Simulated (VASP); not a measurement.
# Ir: equation of state in the RPA

Ir, Fm-3m (no. 225), 1 atom in the cell. PBE, RPA total energies; PAW potentials Ir_sv_GW (PBE set).

k mesh of the exchange step: 6 × 6 × 6; Volumes (share of the given one): 0.92, 0.96, 1, 1.04, 1.08.

## Input

INCAR.step1:
```
SYSTEM = Ir
ISMEAR = 0 ; SIGMA = 0.1
EDIFF = 1E-8 ; PREC = Accurate
LASPH = .True. ; LREAL = .False.
LCHARG = .False. ; ENCUT = 400
GGA = PE ; LWAVE = .True.
ALGO = Normal ; KPAR = 8
```

INCAR.step2, as INCAR.step1 but for:
```
- LWAVE = .True.
- ALGO = Normal
+ ALGO = Eigenval
+ NELM = 1
+ LWAVE = .False.
+ PRECFOCK = Fast
+ LHFCALC = .True.
+ AEXX = 1.0
+ ALDAC = 0.0
+ AGGAC = 0.0
```

INCAR.step3:
```
SYSTEM = Ir
ISMEAR = 0 ; SIGMA = 0.1
EDIFF = 1E-8 ; PREC = Accurate
LASPH = .True. ; LREAL = .False.
LCHARG = .False. ; ENCUT = 400
GGA = PE ; ALGO = ACFDT
NOMEGA = 16 ; LWAVE = .False.
PRECFOCK = Fast ; ESF_SPLINES = .True.
```

KPOINTS:
```
k-points
0
Gamma
  6 6 6
```

POSCAR.step1:
```
Ir
1.0
    0.0000000000      1.8630911555      1.8630911555
    1.8630911555      0.0000000000      1.8630911555
    1.8630911555      1.8630911555      0.0000000000
Ir
1
Direct
    0.0000000000      0.0000000000      0.0000000000
```

POSCAR.step4:
```
Ir
1.0
    0.0000000000      1.8897103398      1.8897103398
    1.8897103398      0.0000000000      1.8897103398
    1.8897103398      1.8897103398      0.0000000000
Ir
1
Direct
    0.0000000000      0.0000000000      0.0000000000
```

POSCAR.step7:
```
Ir
1.0
    0.0000000000      1.9156000000      1.9156000000
    1.9156000000      0.0000000000      1.9156000000
    1.9156000000      1.9156000000      0.0000000000
Ir
1
Direct
    0.0000000000      0.0000000000      0.0000000000
```

POSCAR.step10:
```
Ir
1.0
    0.0000000000      1.9408081540      1.9408081540
    1.9408081540      0.0000000000      1.9408081540
    1.9408081540      1.9408081540      0.0000000000
Ir
1
Direct
    0.0000000000      0.0000000000      0.0000000000
```

POSCAR.step13:
```
Ir
1.0
    0.0000000000      1.9653779541      1.9653779541
    1.9653779541      0.0000000000      1.9653779541
    1.9653779541      1.9653779541      0.0000000000
Ir
1
Direct
    0.0000000000      0.0000000000      0.0000000000
```

Commands (each step's output is kept before the next begins):
```
cat potpaw_PBE.64/Ir_sv_GW/POTCAR > POTCAR
cp INCAR.step1 INCAR
cp POSCAR.step1 POSCAR
mpirun -np 8 vasp_std > vasp.out
cp INCAR.step2 INCAR
mpirun -np 8 vasp_std > vasp.out
rm WAVECAR CHG
cp INCAR.step3 INCAR
mpirun -np 8 vasp_std > vasp.out
rm WAVECAR CHG
cp INCAR.step1 INCAR
cp POSCAR.step4 POSCAR
mpirun -np 8 vasp_std > vasp.out
cp INCAR.step2 INCAR
mpirun -np 8 vasp_std > vasp.out
rm WAVECAR CHG
cp INCAR.step3 INCAR
mpirun -np 8 vasp_std > vasp.out
rm WAVECAR CHG
cp INCAR.step1 INCAR
cp POSCAR.step7 POSCAR
mpirun -np 8 vasp_std > vasp.out
cp INCAR.step2 INCAR
mpirun -np 8 vasp_std > vasp.out
rm WAVECAR CHG
cp INCAR.step3 INCAR
mpirun -np 8 vasp_std > vasp.out
rm WAVECAR CHG
cp INCAR.step1 INCAR
cp POSCAR.step10 POSCAR
mpirun -np 8 vasp_std > vasp.out
cp INCAR.step2 INCAR
mpirun -np 8 vasp_std > vasp.out
rm WAVECAR CHG
cp INCAR.step3 INCAR
mpirun -np 8 vasp_std > vasp.out
rm WAVECAR CHG
cp INCAR.step1 INCAR
cp POSCAR.step13 POSCAR
mpirun -np 8 vasp_std > vasp.out
cp INCAR.step2 INCAR
mpirun -np 8 vasp_std > vasp.out
rm WAVECAR CHG
cp INCAR.step3 INCAR
mpirun -np 8 vasp_std > vasp.out
```

## Result

- RPA volume at rest (Å³/atom): 14.27
- RPA bulk modulus (GPa): 366
- PBE volume at rest (Å³/atom): 14.54
- PBE bulk modulus (GPa): 350
- Exact exchange without correlation: volume at rest (Å³/atom): 13.77
- Exact exchange without correlation: bulk modulus (GPa): 446

Energy against volume (meV/atom, each curve from its lowest point):

| Volume (Å³/atom) | PBE | Exact exchange, no correlation | RPA total |
|---|---|---|---|
| 12.93 | 242.6 | 73.1 | 194.2 |
| 13.5 | 93.6 | 0 | 69.8 |
| 14.06 | 16.7 | 0.3 | 0 |
| 14.62 | 0 | 56.1 | 23.6 |
| 15.18 | 27.7 | 157.5 | 60.2 |

Limits: The RPA points scatter by 6.7 meV/atom about the fit, so its volume and modulus are rough.

VASP 6.6.1 took 597 s on 8 cores (AMD EPYC 9R45 (Zen 5)), a shared host.
